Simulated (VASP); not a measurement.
# NbRu (P4/mmm) in VASP: further runs

Runs on NbRu. Level: r2SCAN. Tasks: single point.

Program: VASP 6.6.1. These are calculated values, not measurements. Logs are shortened: lines on timing, memory, paths and dates and some standing lists are left out, and cuts for length are marked.

### Step 1. The cell of the first run

It takes space group P4/mmm (No. 123, tetragonal). The conventional cell has a = 3.264 Å, b = 3.264 Å, c = 3.104 Å, α = 90.00°, β = 90.00°, γ = 90.00°. Within 3.7 Å of Nb (site symmetry 4/mmm) lie 8 Ru at 2.78 Å and 6 Nb at 3.10 to 3.26 Å. Within 3.7 Å of Ru (site symmetry 4/mmm) lie 8 Nb at 2.78 Å and 6 Ru at 3.10 to 3.26 Å.

### Step 2. Single point, r2SCAN (strain +0.025 along x and y, -0.025 along z)

The input, POSCAR:

```
NbRu
1.0
    3.2636000000      0.0000000000      0.0000000000
    0.0000000000      3.2636000000      0.0000000000
    0.0000000000      0.0000000000      3.1044000000
Nb Ru
1 1
Direct
    0.0000000000      0.0000000000      0.0000000000
    0.5000000000      0.5000000000      0.5000000000
```

The input, INCAR.step1:

```
SYSTEM = NbRu
  PREC = Accurate
  ENCUT = 520
  ISMEAR = 0
  SIGMA = 0.15
  LREAL = .False.
  LASPH = .True.
  NELM = 100
  NBANDS = 20
  GGA = PE
  ALGO = Normal
  EDIFF = 1E-4
  LWAVE = .True.
  LCHARG = .False.
```

The input, INCAR.step2:

```
SYSTEM = NbRu
  PREC = Accurate
  ENCUT = 520
  EDIFF = 1E-6
  ISMEAR = 0
  SIGMA = 0.15
  LREAL = .False.
  LASPH = .True.
  NELM = 100
  ALGO = Normal
  ISIF = 2
  LWAVE = .False.
  LCHARG = .False.
  METAGGA = R2SCAN
  LMIXTAU = .True.
  NBANDS = 20
  ISTART = 1
```

The input, KPOINTS:

```
regular mesh
0
Gamma
  16 16 16
  0 0 0
```

Potentials or basis: VASP PAW PBE potentials, release 64 (Nb_sv, Ru_pv).

Launch:

```console
$ cat potpaw_PBE.64/Nb_sv/POTCAR potpaw_PBE.64/Ru_pv/POTCAR > POTCAR
$ cp INCAR.step1 INCAR
$ mpirun -np 1 vasp_std > vasp.out
$ cp INCAR.step2 INCAR
$ mpirun -np 1 vasp_std > vasp.out
```

OUTCAR:

```text
SYSTEM = NbRu
   PREC = Accurate
   ENCUT = 520
   EDIFF = 1E-6
   ISMEAR = 0
   LREAL = .False.
   LASPH = .True.
   NELM = 100
   ISIF = 2
   METAGGA = R2SCAN
   ISTART = 1

 ion  position               nearest neighbor table
   1  0.000  0.000  0.000-   2 2.78   2 2.78   2 2.78   2 2.78   2 2.78   2 2.78   2 2.78   2 2.78

   2  0.500  0.500  0.500-   1 2.78   1 2.78   1 2.78   1 2.78   1 2.78   1 2.78   1 2.78   1 2.78

  LATTYP: Found a simple tetragonal cell.
 ALAT       =     3.2636000000
 C/A-ratio  =     0.9512195122

  Lattice vectors:

 A1 = (   3.2636000000,   0.0000000000,   0.0000000000)
 A2 = (   0.0000000000,   3.2636000000,   0.0000000000)
 A3 = (   0.0000000000,   0.0000000000,   3.1044000000)

Analysis of symmetry for initial positions (statically):
=====================================================================
 Subroutine PRICEL returns:
 Original cell was already a primitive cell.

 Routine SETGRP: Setting up the symmetry group for a
 simple tetragonal supercell.

 Subroutine GETGRP returns: Found 16 space group operations
 (whereof 16 operations were pure point group operations)
 out of a pool of 16 trial point group operations.

The static configuration has the point symmetry D_4h.

Analysis of symmetry for dynamics (positions and initial velocities):
=====================================================================
 Subroutine PRICEL returns:
 Original cell was already a primitive cell.

 Routine SETGRP: Setting up the symmetry group for a
 simple tetragonal supercell.

 Subroutine GETGRP returns: Found 16 space group operations
 (whereof 16 operations were pure point group operations)
 out of a pool of 16 trial point group operations.

The dynamic configuration has the point symmetry D_4h.

 Subroutine INISYM returns: Found 16 space group operations
 (whereof 16 operations are pure point group operations),
 and found     1 'primitive' translations

----------------------------------------------------------------------------------------

                                     Primitive cell

  volume of cell :      33.0652

  direct lattice vectors                    reciprocal lattice vectors
     3.263600000  0.000000000  0.000000000     0.306410099  0.000000000  0.000000000
     0.000000000  3.263600000  0.000000000     0.000000000  0.306410099  0.000000000
     0.000000000  0.000000000  3.104400000     0.000000000  0.000000000  0.322123438

  length of vectors
     3.263600000  3.263600000  3.104400000     0.306410099  0.306410099  0.322123438

  position of ions in fractional coordinates (direct lattice)
     0.000000000  0.000000000  0.000000000
     0.500000000  0.500000000  0.500000000

  ion indices of the primitive-cell ions
   primitive index   ion index
                 1           1
                 2           2

----------------------------------------------------------------------------------------

 KPOINTS: regular mesh

Automatic generation of k-mesh.
 Grid dimensions read from file:
 generate k-points for:   16   16   16

 Generating k-lattice:

  Cartesian coordinates                     Fractional coordinates (reciprocal lattice)
     0.019150631  0.000000000  0.000000000     0.062500000  0.000000000  0.000000000
     0.000000000  0.019150631  0.000000000     0.000000000  0.062500000  0.000000000
     0.000000000  0.000000000  0.020132715     0.000000000  0.000000000  0.062500000

  Length of vectors
     0.019150631  0.019150631  0.020132715

  Shift w.r.t. Gamma in fractional coordinates (k-lattice)
     0.000000000  0.000000000  0.000000000

 Subroutine IBZKPT returns following result:
 ===========================================

 Found    405 irreducible k-points:

 Following reciprocal coordinates:
            Coordinates               Weight
  0.000000  0.000000  0.000000      1.000000
  0.062500  0.000000  0.000000      4.000000
  0.125000  0.000000  0.000000      4.000000
  0.187500  0.000000  0.000000      4.000000
  0.250000  0.000000  0.000000      4.000000
  0.312500  0.000000  0.000000      4.000000
[... 16 lines left out ...]
  0.437500  0.125000  0.000000      8.000000
  0.500000  0.125000  0.000000      4.000000
 [... further k-points ...]
   k-points           NKPTS =    405   k-points in BZ     NKDIM =    405   number of bands    NBANDS=     20
   number of dos      NEDOS =    301   number of ions     NIONS =      2
   total plane-waves  NPLWV =  13824
   dimension x,y,z NGX =    24 NGY =   24 NGZ =   24
   dimension x,y,z NGXF=    48 NGYF=   48 NGZF=   48
   ions per type =               1   1
   NGX,Y,Z   is equivalent  to a cutoff of  12.23, 12.23, 12.85 a.u.
   NGXF,Y,Z  is equivalent  to a cutoff of  24.45, 24.45, 25.70 a.u.
 SYSTEM =  NbRu
   PREC   = accura    normal or accurate (medium, high low for compatibility)
   ISTART =      1    job   : 0-new  1-cont  2-samecut
   ICHARG =      0    charge: 1-file 2-atom 10-const
   ISPIN  =      1    spin polarized calculation?
   LNONCOLLINEAR =      F non collinear calculations
   LSORBIT =      F    spin-orbit coupling
   LASPH  =      T    aspherical Exc in radial PAW
   ENCUT  =  520.0 eV  38.22 Ry    6.18 a.u.   6.07  6.07  5.77*2*pi/ulx,y,z
   NELM   =    100;   NELMIN=  2; NELMDL=  0     # of ELM steps
   EDIFF  = 0.1E-05   stopping-criterion for ELM
   LREAL  =      F    real-space projection
   EDIFFG = 0.1E-04   stopping-criterion for IOM
   NSW    =      0    number of steps for IOM
   IBRION =     -1    ionic relax: 0-MD 1-quasi-New 2-CG
   NFREE  =      0    steps in history (QN), initial steepest desc. (CG)
   ISIF   =      2    stress and relaxation
   ISYM   =      2    0-nonsym 1-usesym 2-fastsym
   POTIM  = 0.5000    time-step for ionic-motion
   TEBEG  =    0.0;   TEEND  =   0.0 temperature during run
   PSTRESS=    0.0 pullay stress
   NELECT =      27.0000    total number of electrons
   NUPDOWN=      -1.0000    fix difference up-down
   EMIN   =  10.00;   EMAX   =-10.00  energy-range for DOS
   EFERMI =   0.00;   METHOD = LEGACY
   ISMEAR =     0;   SIGMA  =   0.15  broadening in eV -4-tet -1-fermi 0-gaus
   EFERMI_NEDOS =   21; number of points for ismear=-14 and -15
   IALGO  =     38    algorithm
   IMIX   =      4    mixing-type and parameters
     AMIX     =   0.40;   BMIX     =  1.00
     AMIX_MAG =   1.60;   BMIX_MAG =  1.00
  volume/ion in A,a.u.               =      16.53       111.57
  Fermi-wavevector in a.u.,A,eV,Ry     =   1.530167  2.891597 31.856843  2.341412
  Thomas-Fermi vector in A             =   2.637688
   LORBIT       =      0    0 simple, 1 ext, 2 COOP (PROOUT), +10 PAW based schemes
   METAGGA = R2SCAN    functional components
   LHFCALC =     F    Hartree Fock is set to
   AEXX    =    0.0000 exact exchange contribution
   IVDW    =     0    specifies the selected vdW correction
   LEPSILON=     F    determine dielectric tensor
   LRPA    =     F    only Hartree local field effects (RPA)
 non-spin polarized calculation
 Gauss-broadening in eV      SIGMA  =   0.15
  energy-cutoff  :      520.00
  volume of cell :       33.07
 maximum number of plane-waves:       912
   NGX = 13   NGY = 13   NGZ = 11

 number of electron      27.0000002 magnetization

 Free energy of the ion-electron system (eV)
  ---------------------------------------------------
  ext. energy  EPLUGINS =         0.00000000
  ---------------------------------------------------
  free energy    TOTEN  =       -50.66805707 eV

  energy without entropy =      -50.63336625  energy(sigma->0) =      -50.65071166

 E-fermi :  11.9124     XC(G=0): -14.1168

 val. band max:       11.9121109067   @ k =   0.0625   0.0000   0.2500
 cond. band min:      11.9136050195   @ k =   0.4375   0.3750   0.1250
 fundamental gap:      0.0014941128
 Fermi energy:        11.9124209504

 k-point     1 :       0.0000    0.0000    0.0000
  band No.  band energies     occupation
      1     -45.6276      2.00000
      2     -32.5157      2.00000
      3     -32.5157      2.00000
      4     -32.4623      2.00000
      5     -20.7874      2.00000
      6     -20.7874      2.00000
[... 12 lines left out ...]
     19      19.9989      0.00000
     20      19.9989      0.00000

 k-point     2 :       0.0625    0.0000    0.0000
  band No.  band energies     occupation
      1     -45.6268      2.00000
      2     -32.5184      2.00000
      3     -32.5152      2.00000
      4     -32.4619      2.00000
      5     -20.8003      2.00000
      6     -20.7874      2.00000
[... 12 lines left out ...]
     19      19.7442      0.00000
     20      20.3329      0.00000

 k-point     3 :       0.1250    0.0000    0.0000
  band No.  band energies     occupation
      1     -45.6247      2.00000
      2     -32.5260      2.00000
      3     -32.5138      2.00000
      4     -32.4607      2.00000
      5     -20.8368      2.00000
      6     -20.7874      2.00000
[... 12 lines left out ...]
     19      19.0774      0.00000
     20      20.4514      0.00000

 k-point     4 :       0.1875    0.0000    0.0000
  band No.  band energies     occupation
      1     -45.6215      2.00000
      2     -32.5373      2.00000
      3     -32.5116      2.00000
      4     -32.4588      2.00000
      5     -20.8911      2.00000
      6     -20.7875      2.00000
[... 12 lines left out ...]
     19      18.1971      0.00000
     20      20.4510      0.00000

 k-point     5 :       0.2500    0.0000    0.0000
  band No.  band energies     occupation
      1     -45.6177      2.00000
      2     -32.5506      2.00000
      3     -32.5090      2.00000
      4     -32.4566      2.00000
      5     -20.9546      2.00000
      6     -20.7875      2.00000
[... 12 lines left out ...]
     19      17.2940      0.00000
     20      20.4510      0.00000
[... 353 lines left out ...]
      6     -20.8273      2.00000
[... 12 lines left out ...]
     19      17.0477      0.00000
     20      20.4509      0.00000

 k-point    22 :       0.3750    0.1250    0.0000
  band No.  band energies     occupation
      1     -45.6070      2.00000
      2     -32.5769      2.00000
      3     -32.5180      2.00000
      4     -32.4513      2.00000
      5     -21.0601      2.00000
      6     -20.8258      2.00000
[... 12 lines left out ...]
     19      16.3472      0.00000
     20      20.4509      0.00000

 k-point    23 :       0.4375    0.1250    0.0000
  band No.  band energies     occupation
      1     -45.6047      2.00000
      2     -32.5847      2.00000
      3     -32.5171      2.00000
      4     -32.4501      2.00000
      5     -21.0935      2.00000
      6     -20.8247      2.00000
[... 12 lines left out ...]
     19      15.9480      0.00000
     20      20.4509      0.00000

 k-point    24 :       0.5000    0.1250    0.0000
  band No.  band energies     occupation
      1     -45.6039      2.00000
      2     -32.5874      2.00000
      3     -32.5168      2.00000
      4     -32.4497      2.00000
      5     -21.1052      2.00000
      6     -20.8244      2.00000
[... 12 lines left out ...]
     19      15.8280      0.00000
     20      20.4509      0.00000

 [... further k-points ...]
[... 5 lines left out ...]
  --------------------------------------------------------------------------------------
  -------------------------------------------------------------------------------------
  Total       -2.0503406     -2.0503406     -2.3003226      0.0000000      0.0000000     -0.0000000
  in kB      -99.3493580    -99.3493580   -111.4622515      0.0000000      0.0000000     -0.0000000
  external PRESSURE =    -103.3869892 kB  Pullay stress =       0.0000000 kB

 VOLUME and BASIS-vectors are now :
 -----------------------------------------------------------------------------
  energy-cutoff  :      520.00
  volume of cell :       33.07
      direct lattice vectors                 reciprocal lattice vectors
     3.263600000  0.000000000  0.000000000     0.306410099  0.000000000  0.000000000
     0.000000000  3.263600000  0.000000000     0.000000000  0.306410099  0.000000000
     0.000000000  0.000000000  3.104400000     0.000000000  0.000000000  0.322123438

 POSITION                                       TOTAL-FORCE (eV/Angst)
 -----------------------------------------------------------------------------------
      0.00000      0.00000      0.00000         0.000000      0.000000      0.000000
      1.63180      1.63180      1.55220         0.000000      0.000000      0.000000
 -----------------------------------------------------------------------------------
    total drift:                                0.000000      0.000000     -0.000000

  FREE ENERGIE OF THE ION-ELECTRON SYSTEM (eV)
  ---------------------------------------------------
  free  energy   TOTEN  =       -50.6680570734 eV

  energy  without entropy=      -50.6333662534  energy(sigma->0) =      -50.65071166
```

Wall time 7.2 min (1 thread of Intel Xeon Platinum 8175M at 2.50GHz (Skylake/Cascade Lake), shared host); peak memory 0.37 GiB.

Results:

| Property | Result |
| --- | --- |
| Free energy | -50.6681 eV |
| Pressure | -10.3 GPa |

Stress tensor (GPa, compression positive):
```
 -9.93   0.00   0.00
  0.00  -9.93   0.00
  0.00   0.00 -11.15
```

Levels at points of the mesh, in eV from the Fermi level:
| k point | band 11 | band 12 | band 13 | band 14 | band 15 | band 16 |
| --- | --- | --- | --- | --- | --- | --- |
| (0.00, 0.00, 0.00) | -2.61 | -2.13 | -2.13 | 0.57 | 1.25 | 3.39 |
| (0.50, 0.00, 0.00) | -2.35 | -2.35 | -2.04 | -1.26 | -0.33 | 0.23 |
| (0.50, 0.50, 0.00) | -3.58 | -0.33 | -0.22 | 0.66 | 0.66 | 0.86 |
| (0.00, 0.00, 0.50) | -2.44 | -2.44 | -2.06 | -1.48 | -0.45 | -0.45 |
| (0.50, 0.00, 0.50) | -4.12 | -0.23 | 0.55 | 1.02 | 1.09 | 1.59 |
| (0.50, 0.50, 0.50) | -2.99 | -2.99 | -2.71 | -0.22 | 0.06 | 3.26 |

Caveat: the cell differs from its parent crystal (strain +0.025 along x and y, -0.025 along z); the PAW data sets were made with another functional, which shifts forces and pressure a little.

(Part 1 of 3 ends here.)
